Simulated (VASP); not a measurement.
# MgRh (Pm-3m) in VASP: settings compared

The runs below take MgRh through single point, relaxation of cell and atoms, with BLYP+D3(BJ), LDA, PBEsol.

Program: VASP 6.6.1. These are calculated values, not measurements. Logs are shortened: lines on timing, memory, paths and dates and some standing lists are left out, and cuts for length are marked.

### Step 1. The cell of the first run

The structure is cubic, space group Pm-3m (No. 221). Conventional cell: a = 3.047 Å, b = 3.047 Å, c = 3.047 Å, α = 90.00°, β = 90.00°, γ = 90.00°. Within 3.5 Å of Mg (site symmetry m-3m) lie 8 Rh at 2.64 Å and 6 Mg at 3.05 Å. Within 3.5 Å of Rh (site symmetry m-3m) lie 8 Mg at 2.64 Å and 6 Rh at 3.05 Å.

### Step 2. Single point, BLYP+D3(BJ)

File INCAR:

```
  PREC = Accurate
  ENCUT = 520
  EDIFF = 1E-7
  ISMEAR = -1
  SIGMA = 0.1
  LREAL = F
  LASPH = T
  NELM = 60
  ALGO = Normal
  ISIF = 2
  LWAVE = F
  LCHARG = F
  GGA = B5
  ALDAX = 1.0
  AGGAX = 1.0
  AGGAC = 1.0
  ALDAC = 0.0
  IVDW = 12
  VDW_S6 = 1.0
  VDW_S8 = 2.6996
  VDW_A1 = 0.4298
  VDW_A2 = 4.2359
  NBANDS = 16
```

File KPOINTS:

```
regular mesh
0
Gamma
  7 7 7
```

File POSCAR:

```
MgRh
1.0
    3.0466811107      0.0000000000      0.0000000000
    0.0000000000      3.0466811107      0.0000000000
    0.0000000000      0.0000000000      3.0466811107
Mg Rh
1 1
Direct
    0.0000000000      0.0000000000      0.0000000000
    0.5000000000      0.5000000000      0.5000000000
```

Potentials or basis: VASP PAW PBE potentials, release 64 (Mg, Rh_pv).

Command:

```console
$ cat potpaw_PBE.64/Mg/POTCAR potpaw_PBE.64/Rh_pv/POTCAR > POTCAR
$ mpirun -np 1 vasp_std > vasp.out
```

OUTCAR:

```text
PREC = Accurate
   ENCUT = 520
   EDIFF = 1E-7
   ISMEAR = -1
   LREAL = F
   LASPH = T
   NELM = 60
   ISIF = 2
   GGA = B5
   IVDW = 12
 IVDW          = 12

 ion  position               nearest neighbor table
   1  0.000  0.000  0.000-   2 2.64   2 2.64   2 2.64   2 2.64   2 2.64   2 2.64   2 2.64   2 2.64

   2  0.500  0.500  0.500-   1 2.64   1 2.64   1 2.64   1 2.64   1 2.64   1 2.64   1 2.64   1 2.64

  LATTYP: Found a simple cubic cell.
 ALAT       =     3.0466811107

  Lattice vectors:

 A1 = (   3.0466811107,   0.0000000000,   0.0000000000)
 A2 = (   0.0000000000,   3.0466811107,   0.0000000000)
 A3 = (   0.0000000000,   0.0000000000,   3.0466811107)

Analysis of symmetry for initial positions (statically):
=====================================================================
 Subroutine PRICEL returns:
 Original cell was already a primitive cell.

 Routine SETGRP: Setting up the symmetry group for a
 simple cubic supercell.

 Subroutine GETGRP returns: Found 48 space group operations
 (whereof 48 operations were pure point group operations)
 out of a pool of 48 trial point group operations.

The static configuration has the point symmetry O_h .

Analysis of symmetry for dynamics (positions and initial velocities):
=====================================================================
 Subroutine PRICEL returns:
 Original cell was already a primitive cell.

 Routine SETGRP: Setting up the symmetry group for a
 simple cubic supercell.

 Subroutine GETGRP returns: Found 48 space group operations
 (whereof 48 operations were pure point group operations)
 out of a pool of 48 trial point group operations.

The dynamic configuration has the point symmetry O_h .

 Subroutine INISYM returns: Found 48 space group operations
 (whereof 48 operations are pure point group operations),
 and found     1 'primitive' translations

----------------------------------------------------------------------------------------

                                     Primitive cell

  volume of cell :      28.2801

  direct lattice vectors                    reciprocal lattice vectors
     3.046681111  0.000000000  0.000000000     0.328226015  0.000000000  0.000000000
     0.000000000  3.046681111  0.000000000     0.000000000  0.328226015  0.000000000
     0.000000000  0.000000000  3.046681111     0.000000000  0.000000000  0.328226015

  length of vectors
     3.046681111  3.046681111  3.046681111     0.328226015  0.328226015  0.328226015

  position of ions in fractional coordinates (direct lattice)
     0.000000000  0.000000000  0.000000000
     0.500000000  0.500000000  0.500000000

  ion indices of the primitive-cell ions
   primitive index   ion index
                 1           1
                 2           2

----------------------------------------------------------------------------------------

 KPOINTS: regular mesh

Automatic generation of k-mesh.
 Grid dimensions read from file:
 generate k-points for:    7    7    7

 Generating k-lattice:

  Cartesian coordinates                     Fractional coordinates (reciprocal lattice)
     0.046889431  0.000000000  0.000000000     0.142857143  0.000000000  0.000000000
     0.000000000  0.046889431  0.000000000     0.000000000  0.142857143  0.000000000
     0.000000000  0.000000000  0.046889431     0.000000000  0.000000000  0.142857143

  Length of vectors
     0.046889431  0.046889431  0.046889431

  Shift w.r.t. Gamma in fractional coordinates (k-lattice)
     0.000000000  0.000000000  0.000000000

 Subroutine IBZKPT returns following result:
 ===========================================

 Found     20 irreducible k-points:

 Following reciprocal coordinates:
            Coordinates               Weight
  0.000000  0.000000  0.000000      1.000000
  0.142857  0.000000  0.000000      6.000000
  0.285714  0.000000  0.000000      6.000000
  0.428571  0.000000  0.000000      6.000000
  0.142857  0.142857  0.000000     12.000000
  0.285714  0.142857  0.000000     24.000000
[... 12 lines left out ...]
  0.428571  0.428571  0.285714     24.000000
  0.428571  0.428571  0.428571      8.000000
   k-points           NKPTS =     20   k-points in BZ     NKDIM =     20   number of bands    NBANDS=     16
   number of dos      NEDOS =    301   number of ions     NIONS =      2
   total plane-waves  NPLWV =  13824
   dimension x,y,z NGX =    24 NGY =   24 NGZ =   24
   dimension x,y,z NGXF=    48 NGYF=   48 NGZF=   48
   ions per type =               1   1
   NGX,Y,Z   is equivalent  to a cutoff of  13.10, 13.10, 13.10 a.u.
   NGXF,Y,Z  is equivalent  to a cutoff of  26.19, 26.19, 26.19 a.u.
 SYSTEM =  unknown system
   PREC   = accura    normal or accurate (medium, high low for compatibility)
   ISTART =      0    job   : 0-new  1-cont  2-samecut
   ICHARG =      2    charge: 1-file 2-atom 10-const
   ISPIN  =      1    spin polarized calculation?
   LNONCOLLINEAR =      F non collinear calculations
   LSORBIT =      F    spin-orbit coupling
   LASPH  =      T    aspherical Exc in radial PAW
   ENCUT  =  520.0 eV  38.22 Ry    6.18 a.u.   5.66  5.66  5.66*2*pi/ulx,y,z
   NELM   =     60;   NELMIN=  2; NELMDL= -5     # of ELM steps
   EDIFF  = 0.1E-06   stopping-criterion for ELM
   LREAL  =      F    real-space projection
   EDIFFG = 0.1E-05   stopping-criterion for IOM
   NSW    =      0    number of steps for IOM
   IBRION =     -1    ionic relax: 0-MD 1-quasi-New 2-CG
   NFREE  =      0    steps in history (QN), initial steepest desc. (CG)
   ISIF   =      2    stress and relaxation
   ISYM   =      2    0-nonsym 1-usesym 2-fastsym
   POTIM  = 0.5000    time-step for ionic-motion
   TEBEG  =    0.0;   TEEND  =   0.0 temperature during run
   PSTRESS=    0.0 pullay stress
   NELECT =      17.0000    total number of electrons
   NUPDOWN=      -1.0000    fix difference up-down
   EMIN   =  10.00;   EMAX   =-10.00  energy-range for DOS
   EFERMI =   0.00;   METHOD = LEGACY
   ISMEAR =    -1;   SIGMA  =   0.10  broadening in eV -4-tet -1-fermi 0-gaus
   EFERMI_NEDOS =   21; number of points for ismear=-14 and -15
   IALGO  =     38    algorithm
   IMIX   =      4    mixing-type and parameters
     AMIX     =   0.40;   BMIX     =  1.00
     AMIX_MAG =   1.60;   BMIX_MAG =  1.00
  volume/ion in A,a.u.               =      14.14        95.42
  Fermi-wavevector in a.u.,A,eV,Ry     =   1.381648  2.610936 25.972865  1.908952
  Thomas-Fermi vector in A             =   2.506413
   LORBIT       =      0    0 simple, 1 ext, 2 COOP (PROOUT), +10 PAW based schemes
   GGA     = B5    functional components
   LHFCALC =     F    Hartree Fock is set to
   AEXX    =    0.0000 exact exchange contribution
   IVDW    =    12    specifies the selected vdW correction
   LEPSILON=     F    determine dielectric tensor
   LRPA    =     F    only Hartree local field effects (RPA)
 non-spin polarized calculation
  energy-cutoff  :      520.00
  volume of cell :       28.28
 maximum number of plane-waves:       776
 NGX is ok and might be reduce to    24
   NGX = 11   NGY = 11   NGZ = 11

 number of electron      17.0000001 magnetization

 Free energy of the ion-electron system (eV)
  ---------------------------------------------------
  ext. energy  EPLUGINS =         0.00000000
  ---------------------------------------------------
  free energy    TOTEN  =        -7.99432279 eV

  energy without entropy =       -7.95132818  energy(sigma->0) =       -7.97282548

 E-fermi :   7.9863     XC(G=0): -11.3783

 val. band max:        7.9635228281   @ k =   0.4286   0.4286   0.1429
 cond. band min:       8.0386642172   @ k =   0.4286   0.4286   0.0000
 fundamental gap:      0.0751413892
 Fermi energy:         7.9862799661

 k-point     1 :       0.0000    0.0000    0.0000
  band No.  band energies     occupation
      1     -37.2411      2.00000
      2     -37.2411      2.00000
      3     -37.2411      2.00000
      4       0.6940      2.00000
      5       4.7127      2.00000
      6       4.7127      2.00000
[... 8 lines left out ...]
     15      25.4337      0.00000
     16      28.6880      0.00000

 k-point     2 :       0.1429    0.0000    0.0000
  band No.  band energies     occupation
      1     -37.2628      2.00000
      2     -37.2394      2.00000
      3     -37.2394      2.00000
      4       1.0658      2.00000
      5       4.8040      2.00000
      6       4.8931      2.00000
[... 8 lines left out ...]
     15      26.6420      0.00000
     16      27.7027      0.00000

 k-point     3 :       0.2857    0.0000    0.0000
  band No.  band energies     occupation
      1     -37.3113      2.00000
      2     -37.2357      2.00000
      3     -37.2357      2.00000
      4       2.0775      2.00000
      5       5.0205      2.00000
      6       5.2720      2.00000
[... 8 lines left out ...]
     15      25.7031      0.00000
     16      25.7031      0.00000

 k-point     4 :       0.4286    0.0000    0.0000
  band No.  band energies     occupation
      1     -37.3500      2.00000
      2     -37.2327      2.00000
      3     -37.2327      2.00000
      4       3.2913      2.00000
      5       5.2072      2.00000
      6       5.3727      2.00000
[... 8 lines left out ...]
     15      23.9772      0.00000
     16      23.9772      0.00000
[... 248 lines left out ...]
 k-point    18 :       0.4286    0.2857    0.2857
  band No.  band energies     occupation
      1     -37.3354      2.00000
      2     -37.2947      2.00000
      3     -37.2940      2.00000
      4       4.3402      2.00000
      5       5.2028      2.00000
      6       5.3664      2.00000
[... 8 lines left out ...]
     15      21.6226      0.00000
     16      25.5471      0.00000

 k-point    19 :       0.4286    0.4286    0.2857
  band No.  band energies     occupation
      1     -37.3317      2.00000
      2     -37.3314      2.00000
      3     -37.2909      2.00000
      4       4.2580      2.00000
      5       5.0599      2.00000
      6       5.1257      2.00000
[... 8 lines left out ...]
     15      19.6851      0.00000
     16      22.8732      0.00000

 k-point    20 :       0.4286    0.4286    0.4286
  band No.  band energies     occupation
      1     -37.3281      2.00000
      2     -37.3279      2.00000
      3     -37.3279      2.00000
      4       4.4750      2.00000
      5       4.6418      2.00000
      6       4.6418      2.00000
[... 8 lines left out ...]
     15      18.1438      0.00000
     16      20.1276      0.00000

------------------------ aborting loop because EDIFF is reached ----------------------------------------

 Edisp (eV)   -2.46051

 E8    (eV) :    -1.8229

  FORCE on cell =-STRESS in cart. coord.  units (eV):
  Direction    XX          YY          ZZ          XY          YZ          ZX
  --------------------------------------------------------------------------------------
  -------------------------------------------------------------------------------------
  Total       0.03418     0.03418     0.03418     0.00000     0.00000     0.00000
  in kB       1.93639     1.93639     1.93639     0.00000     0.00000     0.00000
  external pressure =        1.94 kB  Pullay stress =        0.00 kB

 VOLUME and BASIS-vectors are now :
 -----------------------------------------------------------------------------
  energy-cutoff  :      520.00
  volume of cell :       28.28
      direct lattice vectors                 reciprocal lattice vectors
     3.046681111  0.000000000  0.000000000     0.328226015  0.000000000  0.000000000
     0.000000000  3.046681111  0.000000000     0.000000000  0.328226015  0.000000000
     0.000000000  0.000000000  3.046681111     0.000000000  0.000000000  0.328226015

 POSITION                                       TOTAL-FORCE (eV/Angst)
 -----------------------------------------------------------------------------------
      0.00000      0.00000      0.00000         0.000000      0.000000      0.000000
      1.52334      1.52334      1.52334         0.000000      0.000000      0.000000
 -----------------------------------------------------------------------------------
    total drift:                                0.000000     -0.000000     -0.000000

  FREE ENERGIE OF THE ION-ELECTRON SYSTEM (eV)
  ---------------------------------------------------
  free  energy   TOTEN  =       -10.4548326960 eV

  energy  without entropy=      -10.4118380903  energy(sigma->0) =      -10.43333539
```

Wall time 11 s (1 thread of Intel Xeon 6975P-C, shared host); peak memory 0.15 GiB.

What came out:

```yaml
Free_energy: -10.4548 eV
Pressure: 0.2 GPa
Dispersion_energy_per_atom: -1.230 eV
```

Caveat: the PAW data sets were made with another functional, which shifts forces and pressure a little; pairwise dispersion overbinds metals, which lowers pressure and volume.

(Part 1 of 3 ends here.)
